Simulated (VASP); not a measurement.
# BaOsO3 (Pm-3m) in VASP: further runs

Runs on BaOsO3. Level: PBEsol. Tasks: single point, relaxation of cell and atoms.

Program: VASP 6.6.1. These are calculated values, not measurements. Logs are shortened: lines on timing, memory, paths and dates and some standing lists are left out, and cuts for length are marked.

**1. The cell of the first run**

The structure is cubic, space group Pm-3m (No. 221). The conventional cell has a = 3.984 Å, b = 3.984 Å, c = 3.984 Å, α = 90.00°, β = 90.00°, γ = 90.00°. Ba (site symmetry m-3m) has 12 O at 2.82 Å and 8 Os at 3.45 Å within 3.7 Å. Os (site symmetry m-3m) has 6 O at 1.99 Å within 2.6 Å. Within 2.6 Å of O (site symmetry 4/mmm) lie 2 Os at 1.99 Å.

**2. Single point, PBEsol**

File INCAR:

```
PREC = Accurate
ENCUT = 520
EDIFF = 1E-7
ISMEAR = 0
SIGMA = 0.1
LREAL = F
LASPH = T
NELM = 100
ALGO = Normal
ISIF = 2
LWAVE = F
LCHARG = F
GGA = PS
NBANDS = 26
```

File KPOINTS:

```
Automatic mesh
0
Gamma
  4 4 4
```

File POSCAR:

```
BaOsO3
1.0
    3.9843139619      0.0000000000      0.0000000000
    0.0000000000      3.9843139619      0.0000000000
    0.0000000000      0.0000000000      3.9843139619
Ba Os O
1 1 3
Direct
    0.0000000000      0.0000000000      0.0000000000
    0.5000000000      0.5000000000      0.5000000000
    0.0000000000      0.5000000000      0.5000000000
    0.5000000000      0.0000000000      0.5000000000
    0.5000000000      0.5000000000      0.0000000000
```

Potentials or basis: VASP PAW PBE potentials, release 64 (Ba_sv, Os, O).

The run is started by

```sh
> cat potpaw_PBE.64/Ba_sv/POTCAR potpaw_PBE.64/Os/POTCAR potpaw_PBE.64/O/POTCAR > POTCAR
> mpirun -np 1 vasp_std > vasp.out
```

OUTCAR:

```text
PREC = Accurate
   ENCUT = 520
   EDIFF = 1E-7
   ISMEAR = 0
   LREAL = F
   LASPH = T
   NELM = 100
   ISIF = 2
   GGA = PS

 ion  position               nearest neighbor table
   1  0.000  0.000  0.000-   3 2.82   4 2.82   5 2.82   3 2.82   4 2.82   3 2.82   5 2.82   3 2.82
                             4 2.82   5 2.82   4 2.82   5 2.82   2 3.45   2 3.45   2 3.45   2 3.45
   2  0.500  0.500  0.500-   3 1.99   4 1.99   5 1.99   5 1.99   4 1.99   3 1.99   1 3.45   1 3.45
                             1 3.45   1 3.45   1 3.45   1 3.45   1 3.45   1 3.45
   3  0.000  0.500  0.500-   2 1.99   2 1.99   1 2.82   1 2.82   1 2.82   1 2.82
   4  0.500  0.000  0.500-   2 1.99   2 1.99   1 2.82   1 2.82   1 2.82   1 2.82
   5  0.500  0.500  0.000-   2 1.99   2 1.99   1 2.82   1 2.82   1 2.82   1 2.82

  LATTYP: Found a simple cubic cell.
 ALAT       =     3.9843139619

  Lattice vectors:

 A1 = (   3.9843139619,   0.0000000000,   0.0000000000)
 A2 = (   0.0000000000,   3.9843139619,   0.0000000000)
 A3 = (   0.0000000000,   0.0000000000,   3.9843139619)

Analysis of symmetry for initial positions (statically):
=====================================================================
 Subroutine PRICEL returns:
 Original cell was already a primitive cell.

 Routine SETGRP: Setting up the symmetry group for a
 simple cubic supercell.

 Subroutine GETGRP returns: Found 48 space group operations
 (whereof 48 operations were pure point group operations)
 out of a pool of 48 trial point group operations.

The static configuration has the point symmetry O_h .

Analysis of symmetry for dynamics (positions and initial velocities):
=====================================================================
 Subroutine PRICEL returns:
 Original cell was already a primitive cell.

 Routine SETGRP: Setting up the symmetry group for a
 simple cubic supercell.

 Subroutine GETGRP returns: Found 48 space group operations
 (whereof 48 operations were pure point group operations)
 out of a pool of 48 trial point group operations.

The dynamic configuration has the point symmetry O_h .

 Subroutine INISYM returns: Found 48 space group operations
 (whereof 48 operations are pure point group operations),
 and found     1 'primitive' translations

----------------------------------------------------------------------------------------

                                     Primitive cell

  volume of cell :      63.2500

  direct lattice vectors                    reciprocal lattice vectors
     3.984313962  0.000000000  0.000000000     0.250984237  0.000000000  0.000000000
     0.000000000  3.984313962  0.000000000     0.000000000  0.250984237  0.000000000
     0.000000000  0.000000000  3.984313962     0.000000000  0.000000000  0.250984237

  length of vectors
     3.984313962  3.984313962  3.984313962     0.250984237  0.250984237  0.250984237

  position of ions in fractional coordinates (direct lattice)
     0.000000000  0.000000000  0.000000000
     0.500000000  0.500000000  0.500000000
     0.000000000  0.500000000  0.500000000
     0.500000000  0.000000000  0.500000000
     0.500000000  0.500000000  0.000000000

  ion indices of the primitive-cell ions
   primitive index   ion index
                 1           1
                 2           2
                 3           3
                 4           4
                 5           5

----------------------------------------------------------------------------------------

 KPOINTS: Automatic mesh

Automatic generation of k-mesh.
 Grid dimensions read from file:
 generate k-points for:    4    4    4

 Generating k-lattice:

  Cartesian coordinates                     Fractional coordinates (reciprocal lattice)
     0.062746059  0.000000000  0.000000000     0.250000000  0.000000000  0.000000000
     0.000000000  0.062746059  0.000000000     0.000000000  0.250000000  0.000000000
     0.000000000  0.000000000  0.062746059     0.000000000  0.000000000  0.250000000

  Length of vectors
     0.062746059  0.062746059  0.062746059

[... 42 lines left out ...]
 Gauss-broadening in eV      SIGMA  =   0.10
  energy-cutoff  :      520.00
  volume of cell :       63.25
 maximum number of plane-waves:      1743
 NGX is ok and might be reduce to    30
   NGX = 15   NGY = 15   NGZ = 15

 number of electron      35.9999982 magnetization

 Free energy of the ion-electron system (eV)
  ---------------------------------------------------
  ext. energy  EPLUGINS =         0.00000000
  ---------------------------------------------------
  free energy    TOTEN  =       -38.53434264 eV

  energy without entropy =      -38.51407557  energy(sigma->0) =      -38.52420911

 E-fermi :   6.0008     XC(G=0): -11.9212

 val. band max:        5.9615087715   @ k =   0.5000   0.0000   0.0000
 cond. band min:       6.0901196263   @ k =   0.5000   0.2500   0.0000
 fundamental gap:      0.1286108547
 Fermi energy:         6.0008115441

 k-point     1 :       0.0000    0.0000    0.0000
  band No.  band energies     occupation
      1     -21.2522      2.00000
      2     -14.2146      2.00000
      3     -13.5063      2.00000
      4     -13.5063      2.00000
      5      -6.4529      2.00000
      6      -6.4529      2.00000
[... 18 lines left out ...]
     25      12.2591      0.00000
     26      12.2591      0.00000

 k-point     2 :       0.2500    0.0000    0.0000
  band No.  band energies     occupation
      1     -21.1811      2.00000
      2     -14.2798      2.00000
      3     -13.4881      2.00000
      4     -13.3083      2.00000
      5      -6.3709      2.00000
      6      -6.3709      2.00000
[... 18 lines left out ...]
     25      11.9120      0.00000
     26      12.7307      0.00000

 k-point     3 :       0.5000    0.0000    0.0000
  band No.  band energies     occupation
      1     -21.1072      2.00000
      2     -14.4410      2.00000
      3     -13.4696      2.00000
      4     -12.9541      2.00000
      5      -6.2847      2.00000
      6      -6.2847      2.00000
[... 166 lines left out ...]
 k-point     9 :       0.5000    0.5000    0.2500
  band No.  band energies     occupation
      1     -20.9772      2.00000
      2     -13.4739      2.00000
      3     -13.1168      2.00000
      4     -13.1168      2.00000
      5      -6.9197      2.00000
      6      -6.9197      2.00000
[... 18 lines left out ...]
     25      12.4432      0.00000
     26      14.1932      0.00000

 k-point    10 :       0.5000    0.5000    0.5000
  band No.  band energies     occupation
      1     -20.9394      2.00000
      2     -13.0289      2.00000
      3     -13.0289      2.00000
      4     -13.0289      2.00000
      5      -7.3062      2.00000
      6      -7.3062      2.00000
[... 18 lines left out ...]
     25      13.8737      0.00000
     26      13.8737      0.00000

------------------------ aborting loop because EDIFF is reached ----------------------------------------

  FORCE on cell =-STRESS in cart. coord.  units (eV):
  Direction    XX          YY          ZZ          XY          YZ          ZX
  --------------------------------------------------------------------------------------
  -------------------------------------------------------------------------------------
  Total        1.3498305      1.3498305      1.3498305      0.0000000     -0.0000000      0.0000000
  in kB       34.1923653     34.1923653     34.1923653      0.0000000     -0.0000000      0.0000000
  external PRESSURE =      34.1923653 kB  Pullay stress =       0.0000000 kB

 VOLUME and BASIS-vectors are now :
 -----------------------------------------------------------------------------
  energy-cutoff  :      520.00
  volume of cell :       63.25
      direct lattice vectors                 reciprocal lattice vectors
     3.984313962  0.000000000  0.000000000     0.250984237  0.000000000  0.000000000
     0.000000000  3.984313962  0.000000000     0.000000000  0.250984237  0.000000000
     0.000000000  0.000000000  3.984313962     0.000000000  0.000000000  0.250984237

 POSITION                                       TOTAL-FORCE (eV/Angst)
 -----------------------------------------------------------------------------------
      0.00000      0.00000      0.00000         0.000000      0.000000      0.000000
      1.99216      1.99216      1.99216         0.000000      0.000000      0.000000
      0.00000      1.99216      1.99216         0.000000      0.000000      0.000000
      1.99216      0.00000      1.99216         0.000000      0.000000      0.000000
      1.99216      1.99216      0.00000         0.000000      0.000000      0.000000
 -----------------------------------------------------------------------------------
    total drift:                                0.000000      0.000000     -0.000000

  FREE ENERGIE OF THE ION-ELECTRON SYSTEM (eV)
  ---------------------------------------------------
  free  energy   TOTEN  =       -38.5343426447 eV

  energy  without entropy=      -38.5140755668  energy(sigma->0) =      -38.52420911
```

It took 15 s on 1 thread of Intel Xeon Platinum 8375C at 2.90GHz (Ice Lake), shared host; peak memory 0.17 GiB.

Results:

* Free energy: -38.5343 eV
* Pressure: 3.4 GPa
* Band gap on the k mesh: zero (band 18 reaches 7.00 eV, above the bottom of band 19 at 2.89 eV)

Caveat: the k points lie up to 0.39 Å⁻¹ apart; the PAW data sets were made with another functional, which shifts forces and pressure a little; spin-orbit coupling is left out, which moves the levels of the heavy elements.

**3. Relaxation of cell and atoms, PBEsol**

This run uses another cell than the first one, of 13.43 Å³/atom, 1.061 times its volume.

File INCAR:

```
ALGO     = Normal         # electronic algorithm
EDIFF    = 1E-6           # SCF threshold, eV
EDIFFG   = -0.04          # ionic threshold
ENCUT    = 600            # plane-wave cutoff, eV
GGA      = PS             # functional
IBRION   = 2              # ionic algorithm
ISIF     = 3              # what is computed and relaxed
ISMEAR   = 0              # smearing method
LASPH    = T              # aspherical terms in the spheres
LCHARG   = F              # write CHGCAR
LREAL    = F              # projectors in reciprocal space
LWAVE    = F              # write WAVECAR
NELM     = 60             # most SCF steps
NSW      = 90             # ionic steps
PREC     = Accurate       # precision mode
SIGMA    = 0.1            # smearing width, eV
```

File KPOINTS:

```
k-points
0
Gamma
  4 4 4
```

Changes to POSCAR since step 2:

```diff
@@ -2,5 +2,5 @@
 1.0
-    3.9843139619      0.0000000000      0.0000000000
-    0.0000000000      3.9843139619      0.0000000000
-    0.0000000000      0.0000000000      3.9843139619
+    4.0642300000      0.0000000000      0.0000000000
+    0.0000000000      4.0642300000      0.0000000000
+    0.0000000000      0.0000000000      4.0642300000
 Ba Os O
```

Potentials or basis: VASP PAW PBE potentials, release 64 (Ba_sv, Os, O).

The run is started by

```sh
> cat potpaw_PBE.64/Ba_sv/POTCAR potpaw_PBE.64/Os/POTCAR potpaw_PBE.64/O/POTCAR > POTCAR
> mpirun -np 1 vasp_std > vasp.out
```

It took 40 s on 1 thread of Intel Xeon Platinum 8375C at 2.90GHz (Ice Lake), shared host; peak memory 0.2 GiB.

The run converged. Its results:

```
Free energy                            : -38.5593 eV
Relaxed volume                         : 12.85 Å³/atom
Relaxed cell                           : a = 4.005 Å, b = 4.005 Å, c = 4.005 Å, α = 90.00°, β = 90.00°, γ = 90.00°
Space group after relaxing (to 0.05 Å) : Pm-3m (No. 221)
Energy gained by relaxing              : 15.6 meV/atom
Ionic steps                            : 3
Pressure after relaxing                : -0.1 GPa
Band gap on the k mesh                 : zero (band 18 reaches 6.77 eV, above the bottom of band 19 at 2.76 eV)
```

The path:
| step | energy change (eV) | largest force (eV/Å) | pressure (GPa) | volume (Å³) |
| --- | --- | --- | --- | --- |
| 1 | 0.0000 | 0.0000 | -8.20 | 67.13 |
| 2 | 0.0625 | 0.0000 | 13.47 | 60.68 |
| 3 | -0.0782 | 0.0000 | -0.12 | 64.25 |

Final structure:
```
Ba Os O
1.0
     4.00527    0.00000    0.00000
     0.00000    4.00527    0.00000
     0.00000    0.00000    4.00527
Ba Os O
1 1 3
Direct
  0.00000 0.00000 0.00000
  0.50000 0.50000 0.50000
  0.00000 0.50000 0.50000
  0.50000 0.00000 0.50000
  0.50000 0.50000 0.00000
```

Levels at points of the mesh, in eV from the Fermi level:
| k point | band 16 | band 17 | band 18 | band 19 | band 20 | band 21 |
| --- | --- | --- | --- | --- | --- | --- |
| (0.00, 0.00, 0.00) | -3.10 | -3.04 | -3.04 | -3.04 | 0.26 | 0.26 |
| (0.50, 0.00, 0.00) | -3.76 | -2.91 | -0.04 | -0.04 | 0.27 | 2.74 |
| (0.50, 0.50, 0.00) | -2.83 | -0.07 | -0.07 | 0.54 | 1.31 | 5.20 |
| (0.50, 0.50, 0.50) | -2.75 | 0.97 | 0.97 | 0.97 | 3.96 | 3.96 |

Caveat: the k points lie up to 0.39 Å⁻¹ apart in the final cell; the PAW data sets were made with another functional, which shifts forces and pressure a little; spin-orbit coupling is left out, which moves the levels of the heavy elements.

**4. Single point, PBEsol**

File INCAR:

```
PREC = Accurate
ENCUT = 600
EDIFF = 1E-6
ISMEAR = 0
SIGMA = 0.1
LREAL = F
LASPH = T
NELM = 120
ALGO = Normal
ISIF = 2
LWAVE = F
LCHARG = F
GGA = PS
NBANDS = 30
GGA_COMPAT = F
```

File KPOINTS:

```
Automatic mesh
0
Gamma
  4 4 4
```

Changes to POSCAR since step 3:

```diff
@@ -2,5 +2,5 @@
 1.0
-    4.0642300000      0.0000000000      0.0000000000
-    0.0000000000      4.0642300000      0.0000000000
-    0.0000000000      0.0000000000      4.0642300000
+    3.9843139619      0.0000000000      0.0000000000
+    0.0000000000      3.9843139619      0.0000000000
+    0.0000000000      0.0000000000      3.9843139619
 Ba Os O
```

Potentials or basis: VASP PAW PBE potentials, release 64 (Ba_sv, Os_sv_GW, O).

The run is started by

```sh
> cat potpaw_PBE.64/Ba_sv/POTCAR potpaw_PBE.64/Os_sv_GW/POTCAR potpaw_PBE.64/O/POTCAR > POTCAR
> mpirun -np 1 vasp_std > vasp.out
```

It took 25 s on 1 thread of Intel Xeon Platinum 8259CL at 2.50GHz (Skylake/Cascade Lake), shared host; peak memory 0.19 GiB.

Results (log left out):

```yaml
Free_energy: -39.8567 eV
Pressure: 1.6 GPa
Band_gap_on_the_k_mesh: zero (band 22 reaches 8.01 eV, above the bottom of band 23 at 3.90 eV)
```

Levels at points of the mesh, in eV from the Fermi level:
```csv
k point,band 20,band 21,band 22,band 23,band 24,band 25
"(0.00, 0.00, 0.00)",-3.25,-3.11,-3.11,-3.11,0.35,0.35
"(0.50, 0.00, 0.00)",-3.93,-2.96,-0.04,-0.04,0.36,2.87
"(0.50, 0.50, 0.00)",-2.97,-0.07,-0.07,0.56,1.42,5.16
"(0.50, 0.50, 0.50)",-2.88,1.01,1.01,1.01,3.88,3.88
```

Caveat: the k points lie up to 0.39 Å⁻¹ apart; the PAW data sets were made with another functional, which shifts forces and pressure a little; spin-orbit coupling is left out, which moves the levels of the heavy elements.

**5. Relaxation of cell and atoms, PBEsol**

This run uses another cell than the first one, of 13.43 Å³/atom, 1.061 times its volume.

File INCAR:

```
ALGO     = Normal         # electronic algorithm
EDIFF    = 1E-7           # SCF threshold, eV
EDIFFG   = -0.04          # ionic threshold
ENCUT    = 600            # plane-wave cutoff, eV
GGA      = PS             # functional
GGA_COMPAT= F            
IBRION   = 2              # ionic algorithm
ISIF     = 3              # what is computed and relaxed
ISMEAR   = 0              # smearing method
LASPH    = T              # aspherical terms in the spheres
LCHARG   = F              # write CHGCAR
LREAL    = F              # projectors in reciprocal space
LWAVE    = F              # write WAVECAR
NELM     = 120            # most SCF steps
NELMIN   = 4            
NSW      = 90             # ionic steps
PREC     = Accurate       # precision mode
SIGMA    = 0.1            # smearing width, eV
```

File KPOINTS:

```
k-points
0
Gamma
  4 4 4
```

Changes to POSCAR since step 4:

```diff
@@ -2,5 +2,5 @@
 1.0
-    3.9843139619      0.0000000000      0.0000000000
-    0.0000000000      3.9843139619      0.0000000000
-    0.0000000000      0.0000000000      3.9843139619
+    4.0642300000      0.0000000000      0.0000000000
+    0.0000000000      4.0642300000      0.0000000000
+    0.0000000000      0.0000000000      4.0642300000
 Ba Os O
```

The run is started by

```sh
> cat potpaw_PBE.64/Ba_sv/POTCAR potpaw_PBE.64/Os_sv_GW/POTCAR potpaw_PBE.64/O/POTCAR > POTCAR
> mpirun -np 1 vasp_std > vasp.out
```

It took 84 s on 1 thread of AMD EPYC 7R43 (Zen 3), shared host; peak memory 0.16 GiB.

It converged, with:

```yaml
Free_energy: -39.8712 eV
Relaxed_volume: 12.76 Å³/atom
Relaxed_cell: a = 3.995 Å, b = 3.995 Å, c = 3.995 Å, α = 90.00°, β = 90.00°, γ = 90.00°
Space_group_after_relaxing_to_0.05_Å: Pm-3m (No. 221)
Energy_gained_by_relaxing: 21.3 meV/atom
Ionic_steps: 3
Pressure_after_relaxing: -0.2 GPa
Band_gap_on_the_k_mesh: zero (band 22 reaches 7.88 eV, above the bottom of band 23 at 3.83 eV)
```

The path:
```tsv
step	energy change (eV)	largest force (eV/Å)	pressure (GPa)	volume (Å³)
1	0.0000	0.0000	-9.52	67.13
2	0.0834	0.0000	15.98	59.68
3	-0.1065	0.0000	-0.16	63.78
```

Final structure:
```xyz
5
Lattice="3.9954 0.0000 0.0000 0.0000 3.9954 0.0000 0.0000 0.0000 3.9954" Properties=species:S:1:pos:R:3 pbc="T T T"
Ba    0.0000    0.0000    0.0000
Os    1.9977    1.9977    1.9977
O     0.0000    1.9977    1.9977
O     1.9977    0.0000    1.9977
O     1.9977    1.9977    0.0000
```

Levels at points of the mesh, in eV from the Fermi level:
```csv
k point,band 20,band 21,band 22,band 23,band 24,band 25
"(0.00, 0.00, 0.00)",-3.21,-3.07,-3.07,-3.07,0.32,0.32
"(0.50, 0.00, 0.00)",-3.88,-2.93,-0.04,-0.04,0.34,2.81
"(0.50, 0.50, 0.00)",-2.92,-0.07,-0.07,0.56,1.38,5.16
"(0.50, 0.50, 0.50)",-2.84,0.99,0.99,0.99,3.88,3.88
```

Caveat: the k points lie up to 0.39 Å⁻¹ apart in the final cell; the PAW data sets were made with another functional, which shifts forces and pressure a little; spin-orbit coupling is left out, which moves the levels of the heavy elements.

**6. The runs side by side**

| task | potentials or basis | cell | cutoff (eV) | second run | gap on the mesh (eV) | pressure (GPa) | relaxed volume (Å³/atom) |
| --- | --- | --- | --- | --- | --- | --- | --- |
| single point | VASP PAW PBE potentials, release 64 (Ba_sv, Os, O) | a = 3.984 Å, 5 atoms | 520 | - | none | 3.4 | - |
| relaxation of cell and atoms | VASP PAW PBE potentials, release 64 (Ba_sv, Os, O) | relaxed from a = 4.064 Å, 5 atoms | 600 | - | none | -0.1 | 12.85 |
| single point | VASP PAW PBE potentials, release 64 (Ba_sv, Os_sv_GW, O) | a = 3.984 Å, 5 atoms | 600 | valence_matched | none | 1.6 | - |
| relaxation of cell and atoms | VASP PAW PBE potentials, release 64 (Ba_sv, Os_sv_GW, O) | relaxed from a = 4.064 Å, 5 atoms | 600 | valence_matched | none | -0.2 | 12.76 |

Alike in all rows: level PBEsol; no spin polarisation; k mesh 4 × 4 × 4; smearing gaussian 0.1 eV.

Caveats: all runs use coarse meshes; the PAW data sets were made with another functional, which shifts forces and pressure a little; spin-orbit coupling is left out, which moves the levels of the heavy elements.

Total energies depend on the potentials used, so only differences within one code and one set of settings carry meaning.
